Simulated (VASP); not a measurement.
# Mg3Sc (P6_3/mmc) in VASP: notebook

Mg3Sc is run at these levels: PBEsol; tasks: single point, relaxation of volume and atoms at fixed shape.

Program: VASP 6.6.1. These are calculated values, not measurements. Logs are shortened: lines on timing, memory, paths and dates and some standing lists are left out, and cuts for length are marked.

## 1. The cell of the first run

Symmetry: P6_3/mmc, No. 194, hexagonal system. The conventional cell has a = 6.385 Å, b = 6.385 Å, c = 5.074 Å, α = 90.00°, β = 90.00°, γ = 120.00°. Within 4.1 Å of Mg (site symmetry mm2) lie 4 Sc at 3.13 to 3.19 Å and 8 Mg at 3.14 to 3.21 Å. Within 4.1 Å of Sc (site symmetry -6m2) lie 12 Mg at 3.13 to 3.19 Å.

## 2. Single point, PBEsol

INCAR reads:

```
PREC = Accurate ; ENCUT = 520
EDIFF = 1E-7 ; ISMEAR = 1
SIGMA = 0.1 ; LREAL = False
LASPH = True ; NELM = 80
ALGO = Normal ; ISIF = 2
LWAVE = False ; LCHARG = False
GGA = PS ; NBANDS = 27
```

KPOINTS reads:

```
Automatic mesh
0
Gamma
  5 5 5
```

POSCAR reads:

```
Mg3Sc
1.0
    6.3847069059      0.0000000000      0.0000000000
   -3.1923534530      5.5293183762      0.0000000000
    0.0000000000      0.0000000000      5.0744195136
Mg Sc
6 2
Direct
    0.1674048269      0.3348096538      0.2500000000
    0.1674048269      0.8325951731      0.2500000000
    0.6651903462      0.8325951731      0.2500000000
    0.3348096538      0.1674048269      0.7500000000
    0.8325951731      0.1674048269      0.7500000000
    0.8325951731      0.6651903462      0.7500000000
    0.6666666667      0.3333333333      0.2500000000
    0.3333333333      0.6666666667      0.7500000000
```

Potentials or basis: VASP PAW PBE potentials, release 64 (Mg, Sc_sv).

On the command line:

```
> cat potpaw_PBE.64/Mg/POTCAR potpaw_PBE.64/Sc_sv/POTCAR > POTCAR
> mpirun -np 1 vasp_std > vasp.out
```

OUTCAR:

```text
PREC = Accurate
   ENCUT = 520
   EDIFF = 1E-7
   ISMEAR = 1
   LREAL = False
   LASPH = True
   NELM = 80
   ISIF = 2
   GGA = PS

 ion  position               nearest neighbor table
   1  0.167  0.335  0.250-   8 3.13   8 3.13   5 3.14   5 3.14   4 3.14   4 3.14   3 3.18   2 3.18
                             7 3.19   7 3.19   3 3.21   2 3.21
   2  0.167  0.833  0.250-   8 3.13   8 3.13   6 3.14   6 3.14   4 3.14   4 3.14   3 3.18   1 3.18
                             7 3.19   7 3.19   3 3.21   1 3.21
   3  0.665  0.833  0.250-   8 3.13   8 3.13   5 3.14   5 3.14   6 3.14   6 3.14   1 3.18   2 3.18
                             7 3.19   7 3.19   1 3.21   2 3.21
   4  0.335  0.167  0.750-   7 3.13   7 3.13   2 3.14   2 3.14   1 3.14   1 3.14   6 3.18   5 3.18
                             8 3.19   8 3.19   6 3.21   5 3.21
   5  0.833  0.167  0.750-   7 3.13   7 3.13   1 3.14   1 3.14   3 3.14   3 3.14   4 3.18   6 3.18
                             8 3.19   8 3.19   4 3.21   6 3.21
   6  0.833  0.665  0.750-   7 3.13   7 3.13   2 3.14   2 3.14   3 3.14   3 3.14   4 3.18   5 3.18
                             8 3.19   8 3.19   4 3.21   5 3.21
   7  0.667  0.333  0.250-   5 3.13   5 3.13   4 3.13   4 3.13   6 3.13   6 3.13   1 3.19   3 3.19
                             2 3.19   2 3.19   1 3.19   3 3.19
   8  0.333  0.667  0.750-   2 3.13   2 3.13   3 3.13   3 3.13   1 3.13   1 3.13   6 3.19   4 3.19
                             5 3.19   5 3.19   6 3.19   4 3.19

  LATTYP: Found a hexagonal cell.
 ALAT       =     6.3847069059
 C/A-ratio  =     0.7947772057

  Lattice vectors:

 A1 = (   6.3847069059,   0.0000000000,   0.0000000000)
 A2 = (  -3.1923534530,   5.5293183762,   0.0000000000)
 A3 = (   0.0000000000,   0.0000000000,   5.0744195136)

Analysis of symmetry for initial positions (statically):
=====================================================================
 Subroutine PRICEL returns:
 Original cell was already a primitive cell.

 Routine SETGRP: Setting up the symmetry group for a
 hexagonal supercell.

 Subroutine GETGRP returns: Found 24 space group operations
 (whereof 12 operations were pure point group operations)
 out of a pool of 24 trial point group operations.

The static configuration has the point symmetry D_3d.
 The point group associated with its full space group is D_6h.

Analysis of symmetry for dynamics (positions and initial velocities):
=====================================================================
 Subroutine PRICEL returns:
 Original cell was already a primitive cell.

 Routine SETGRP: Setting up the symmetry group for a
 hexagonal supercell.

 Subroutine GETGRP returns: Found 24 space group operations
 (whereof 12 operations were pure point group operations)
 out of a pool of 24 trial point group operations.

The dynamic configuration has the point symmetry D_3d.
 The point group associated with its full space group is D_6h.

 Subroutine INISYM returns: Found 24 space group operations
 (whereof 12 operations are pure point group operations),
 and found     1 'primitive' translations

----------------------------------------------------------------------------------------

                                     Primitive cell

  volume of cell :     179.1426

  direct lattice vectors                    reciprocal lattice vectors
     6.384706906  0.000000000  0.000000000     0.156624261  0.090427059  0.000000000
    -3.192353453  5.529318376  0.000000000     0.000000000  0.180854118  0.000000000
     0.000000000  0.000000000  5.074419514     0.000000000  0.000000000  0.197066876

  length of vectors
     6.384706906  6.384706906  5.074419514     0.180854118  0.180854118  0.197066876

  position of ions in fractional coordinates (direct lattice)
     0.167404827  0.334809654  0.250000000
     0.167404827  0.832595173  0.250000000
     0.665190346  0.832595173  0.250000000
     0.334809654  0.167404827  0.750000000
     0.832595173  0.167404827  0.750000000
     0.832595173  0.665190346  0.750000000
     0.666666667  0.333333333  0.250000000
     0.333333333  0.666666667  0.750000000

  ion indices of the primitive-cell ions
   primitive index   ion index
                 1           1
                 2           2
                 3           3
                 4           4
                 5           5
                 6           6
                 7           7
                 8           8

----------------------------------------------------------------------------------------

 KPOINTS: Automatic mesh

Automatic generation of k-mesh.
 Grid dimensions read from file:
 generate k-points for:    5    5    5

 Generating k-lattice:

  Cartesian coordinates                     Fractional coordinates (reciprocal lattice)
     0.031324852  0.018085412  0.000000000     0.200000000  0.000000000  0.000000000
     0.000000000  0.036170824  0.000000000     0.000000000  0.200000000  0.000000000
     0.000000000  0.000000000  0.039413375     0.000000000  0.000000000  0.200000000

  Length of vectors
     0.036170824  0.036170824  0.039413375

  Shift w.r.t. Gamma in fractional coordinates (k-lattice)
     0.000000000  0.000000000  0.000000000

 Subroutine IBZKPT returns following result:
 ===========================================

 Found     15 irreducible k-points:

 Following reciprocal coordinates:
            Coordinates               Weight
  0.000000  0.000000  0.000000      1.000000
  0.200000  0.000000  0.000000      6.000000
  0.400000 -0.000000  0.000000      6.000000
  0.200000  0.200000  0.000000      6.000000
  0.400000  0.200000  0.000000      6.000000
  0.000000  0.000000  0.200000      2.000000
  0.200000  0.000000  0.200000     12.000000
  0.400000 -0.000000  0.200000     12.000000
  0.200000  0.200000  0.200000     12.000000
  0.400000  0.200000  0.200000     12.000000
  0.000000  0.000000  0.400000      2.000000
  0.200000  0.000000  0.400000     12.000000
  0.400000 -0.000000  0.400000     12.000000
  0.200000  0.200000  0.400000     12.000000
  0.400000  0.200000  0.400000     12.000000
   k-points           NKPTS =     15   k-points in BZ     NKDIM =     15   number of bands    NBANDS=     27
   number of dos      NEDOS =    301   number of ions     NIONS =      8
   total plane-waves  NPLWV =  92160
   dimension x,y,z NGX =    48 NGY =   48 NGZ =   40
   dimension x,y,z NGXF=    96 NGYF=   96 NGZF=   80
   ions per type =               6   2
   NGX,Y,Z   is equivalent  to a cutoff of  12.50, 12.50, 13.10 a.u.
   NGXF,Y,Z  is equivalent  to a cutoff of  25.00, 25.00, 26.21 a.u.
 SYSTEM =  unknown system
   PREC   = accura    normal or accurate (medium, high low for compatibility)
   ISTART =      0    job   : 0-new  1-cont  2-samecut
   ICHARG =      2    charge: 1-file 2-atom 10-const
   ISPIN  =      1    spin polarized calculation?
   LNONCOLLINEAR =      F non collinear calculations
   LSORBIT =      F    spin-orbit coupling
   LASPH  =      T    aspherical Exc in radial PAW
   ENCUT  =  520.0 eV  38.22 Ry    6.18 a.u.  11.87 11.87  9.44*2*pi/ulx,y,z
   NELM   =     80;   NELMIN=  2; NELMDL= -5     # of ELM steps
   EDIFF  = 0.1E-06   stopping-criterion for ELM
   LREAL  =      F    real-space projection
   EDIFFG = 0.1E-05   stopping-criterion for IOM
   NSW    =      0    number of steps for IOM
   IBRION =     -1    ionic relax: 0-MD 1-quasi-New 2-CG
   NFREE  =      0    steps in history (QN), initial steepest desc. (CG)
   ISIF   =      2    stress and relaxation
   ISYM   =      2    0-nonsym 1-usesym 2-fastsym
   POTIM  = 0.5000    time-step for ionic-motion
   TEBEG  =    0.0;   TEEND  =   0.0 temperature during run
   PSTRESS=    0.0 pullay stress
   NELECT =      34.0000    total number of electrons
   NUPDOWN=      -1.0000    fix difference up-down
   EMIN   =  10.00;   EMAX   =-10.00  energy-range for DOS
   EFERMI =   0.00;   METHOD = LEGACY
   ISMEAR =     1;   SIGMA  =   0.10  broadening in eV -4-tet -1-fermi 0-gaus
   EFERMI_NEDOS =   21; number of points for ismear=-14 and -15
   IALGO  =     38    algorithm
   IMIX   =      4    mixing-type and parameters
     AMIX     =   0.40;   BMIX     =  1.00
     AMIX_MAG =   1.60;   BMIX_MAG =  1.00
  volume/ion in A,a.u.               =      22.39       151.11
  Fermi-wavevector in a.u.,A,eV,Ry     =   0.940809  1.777871 12.042812  0.885122
  Thomas-Fermi vector in A             =   2.068258
   LORBIT       =      0    0 simple, 1 ext, 2 COOP (PROOUT), +10 PAW based schemes
   GGA     = PS    functional components
   LHFCALC =     F    Hartree Fock is set to
   AEXX    =    0.0000 exact exchange contribution
   IVDW    =     0    specifies the selected vdW correction
   LEPSILON=     F    determine dielectric tensor
   LRPA    =     F    only Hartree local field effects (RPA)
 non-spin polarized calculation
 Methfessel and Paxton  Order N= 1 SIGMA  =   0.10
  energy-cutoff  :      520.00
  volume of cell :      179.14
 maximum number of plane-waves:      4847
 NGX is ok and might be reduce to    48
   NGX = 23   NGY = 23   NGZ = 19

 number of electron      33.9999998 magnetization

 Free energy of the ion-electron system (eV)
  ---------------------------------------------------
  ext. energy  EPLUGINS =         0.00000000
  ---------------------------------------------------
  free energy    TOTEN  =       -23.79214381 eV

  energy without entropy =      -23.78513486  energy(sigma->0) =      -23.78980749

 E-fermi :   2.8699     XC(G=0):  -9.0653

 val. band max:        2.8572055859   @ k =   0.4000  -0.0000   0.0000
 cond. band min:       2.8733627241   @ k =   0.2000   0.2000   0.4000
 fundamental gap:      0.0161571382
 Fermi energy:         2.8698761578

 k-point     1 :       0.0000    0.0000    0.0000
  band No.  band energies     occupation
      1     -46.6702      2.00000
      2     -46.6694      2.00000
      3     -25.4188      2.00000
      4     -25.4128      2.00000
      5     -25.3909      2.00000
      6     -25.3909      2.00000
[... 19 lines left out ...]
     26       5.3044      0.00000
     27       6.2912      0.00000
[... 391 lines left out ...]
 k-point    15 :       0.4000    0.2000    0.4000
  band No.  band energies     occupation
      1     -46.6698      2.00000
      2     -46.6697      2.00000
      3     -25.4180      2.00000
      4     -25.4177      2.00000
      5     -25.3890      2.00000
      6     -25.3875      2.00000
[... 19 lines left out ...]
     26       5.4225      0.00000
     27       5.9202      0.00000

------------------------ aborting loop because EDIFF is reached ----------------------------------------

  FORCE on cell =-STRESS in cart. coord.  units (eV):
  Direction    XX          YY          ZZ          XY          YZ          ZX
  --------------------------------------------------------------------------------------
  -------------------------------------------------------------------------------------
  Total       -0.0717162     -0.0717162      0.1522404      0.0000000     -0.0000000      0.0000000
  in kB       -0.6413998     -0.6413998      1.3615752      0.0000000     -0.0000000      0.0000000
  external PRESSURE =       0.0262585 kB  Pullay stress =       0.0000000 kB

 VOLUME and BASIS-vectors are now :
 -----------------------------------------------------------------------------
  energy-cutoff  :      520.00
  volume of cell :      179.14
      direct lattice vectors                 reciprocal lattice vectors
     6.384706906  0.000000000  0.000000000     0.156624261  0.090427059  0.000000000
    -3.192353453  5.529318376  0.000000000     0.000000000  0.180854118  0.000000000
     0.000000000  0.000000000  5.074419514     0.000000000  0.000000000  0.197066876

 POSITION                                       TOTAL-FORCE (eV/Angst)
 -----------------------------------------------------------------------------------
     -0.00000      1.85127      1.26860         0.000000     -0.002963     -0.000000
     -1.58911      4.60368      1.26860        -0.002566      0.001482      0.000000
      1.58911      4.60368      1.26860         0.002566      0.001482      0.000000
      1.60325      0.92563      3.80581        -0.002566     -0.001482      0.000000
      4.78146      0.92563      3.80581         0.002566     -0.001482      0.000000
      3.19235      3.67805      3.80581        -0.000000      0.002963     -0.000000
      3.19235      1.84311      1.26860         0.000000      0.000000      0.000000
     -0.00000      3.68621      3.80581         0.000000     -0.000000      0.000000
 -----------------------------------------------------------------------------------
    total drift:                                0.000000     -0.000000      0.000000

  FREE ENERGIE OF THE ION-ELECTRON SYSTEM (eV)
  ---------------------------------------------------
  free  energy   TOTEN  =       -23.7921438112 eV

  energy  without entropy=      -23.7851348569  energy(sigma->0) =      -23.78980749
```

Run time: 90 s. Hardware: 1 thread of Intel Xeon Platinum 8488C (Sapphire Rapids), shared host; peak memory 0.32 GiB.

Results:

```
Free energy            : -23.7921 eV
Pressure               : 0.0 GPa
Band gap on the k mesh : zero (bands 17 and 18 overlap by 0.58 eV)
```

Forces in eV/Å, atoms in the order of the input:
```
Mg   0.000 -0.003  0.000
Mg  -0.003  0.001  0.000
Mg   0.003  0.001  0.000
Mg  -0.003 -0.001  0.000
Mg   0.003 -0.001  0.000
Mg   0.000  0.003  0.000
Sc   0.000  0.000  0.000
Sc   0.000  0.000  0.000
```

Caveat: the PAW data sets were made with another functional, which shifts forces and pressure a little.

## 3. Relaxation of volume and atoms at fixed shape, PBEsol

This run uses another cell than the first one, of 22.62 Å³/atom.

INCAR reads:

```
PREC = Accurate ; ENCUT = 600
EDIFF = 1E-6 ; ISMEAR = 1
SIGMA = 0.1 ; LREAL = F
LASPH = T ; NELM = 80
ALGO = Normal ; ISIF = 8
LWAVE = F ; LCHARG = F
GGA = PS ; IBRION = 2
NSW = 80 ; EDIFFG = -0.03
```

KPOINTS reads:

```
regular mesh
0
Gamma
  5 5 5
```

POSCAR reads:

```
Mg3Sc
1.0
    6.4063790000      0.0000000000      0.0000000000
   -3.2031895000      5.5480869603      0.0000000000
    0.0000000000      0.0000000000      5.0916440000
Mg Sc
6 2
Direct
    0.1666140000      0.3332290000      0.2500000000
    0.1666140000      0.8333860000      0.2500000000
    0.6667710000      0.8333860000      0.2500000000
    0.3332290000      0.1666140000      0.7500000000
    0.8333860000      0.1666140000      0.7500000000
    0.8333860000      0.6667710000      0.7500000000
    0.6666666667      0.3333333333      0.2500000000
    0.3333333333      0.6666666667      0.7500000000
```

Potentials or basis: VASP PAW PBE potentials, release 64 (Mg, Sc_sv).

On the command line:

```
> cat potpaw_PBE.64/Mg/POTCAR potpaw_PBE.64/Sc_sv/POTCAR > POTCAR
> mpirun -np 1 vasp_std > vasp.out
```

It took 3.2 min on 1 thread of Intel Xeon Platinum 8488C (Sapphire Rapids), shared host; peak memory 0.39 GiB.

Results (log left out):

```
Free energy                           : -23.7932 eV
Relaxed volume                        : 22.38 Å³/atom
Relaxed cell                          : a = 6.384 Å, b = 6.384 Å, c = 5.074 Å, α = 90.00°, β = 90.00°, γ = 120.00°
Space group after relaxing (to 0.1 Å) : P6_3/mmc (No. 194)
Energy gained by relaxing             : 0.4 meV/atom
Ionic steps                           : 3
Pressure after relaxing               : 0.0 GPa
Largest force after relaxing          : 0.030 eV/Å
Band gap on the k mesh                : zero (bands 17 and 18 overlap by 0.58 eV)
```

Forces on the atoms (eV/Å):
```
Mg   0.000  0.030  0.000
Mg   0.026 -0.015  0.000
Mg  -0.026 -0.015  0.000
Mg   0.026  0.015  0.000
Mg  -0.026  0.015  0.000
Mg   0.000 -0.030  0.000
Sc   0.000  0.000  0.000
Sc   0.000  0.000  0.000
```

Stress tensor (GPa, compression positive):
```
0.00 0.00 0.00
0.00 0.00 0.00
0.00 0.00 0.11
```

The path:
```tsv
step	energy change (eV)	largest force (eV/Å)	pressure (GPa)	volume (Å³)
1	0.0000	0.0482	-0.42	180.97
2	-0.0031	0.0330	-0.06	179.42
3	-0.0032	0.0295	0.03	179.07
```

Final structure:
```
Mg Sc
1.0
     6.38381    0.00000    0.00000
    -3.19191    5.52855    0.00000
     0.00000    0.00000    5.07371
Mg Sc
6 2
Direct
  0.16687 0.33374 0.25000
  0.16687 0.83313 0.25000
  0.66626 0.83313 0.25000
  0.33374 0.16687 0.75000
  0.83313 0.16687 0.75000
  0.83313 0.66626 0.75000
  0.66667 0.33333 0.25000
  0.33333 0.66667 0.75000
```

Levels at points of the mesh, in eV from the Fermi level:
```csv
k point,band 14,band 15,band 16,band 17,band 18,band 19,band 20,band 21
"(0.00, 0.00, 0.00)",-1.61,-1.61,-0.92,-0.15,0.35,0.35,1.02,1.02
```

Caveat: the PAW data sets were made with another functional, which shifts forces and pressure a little.
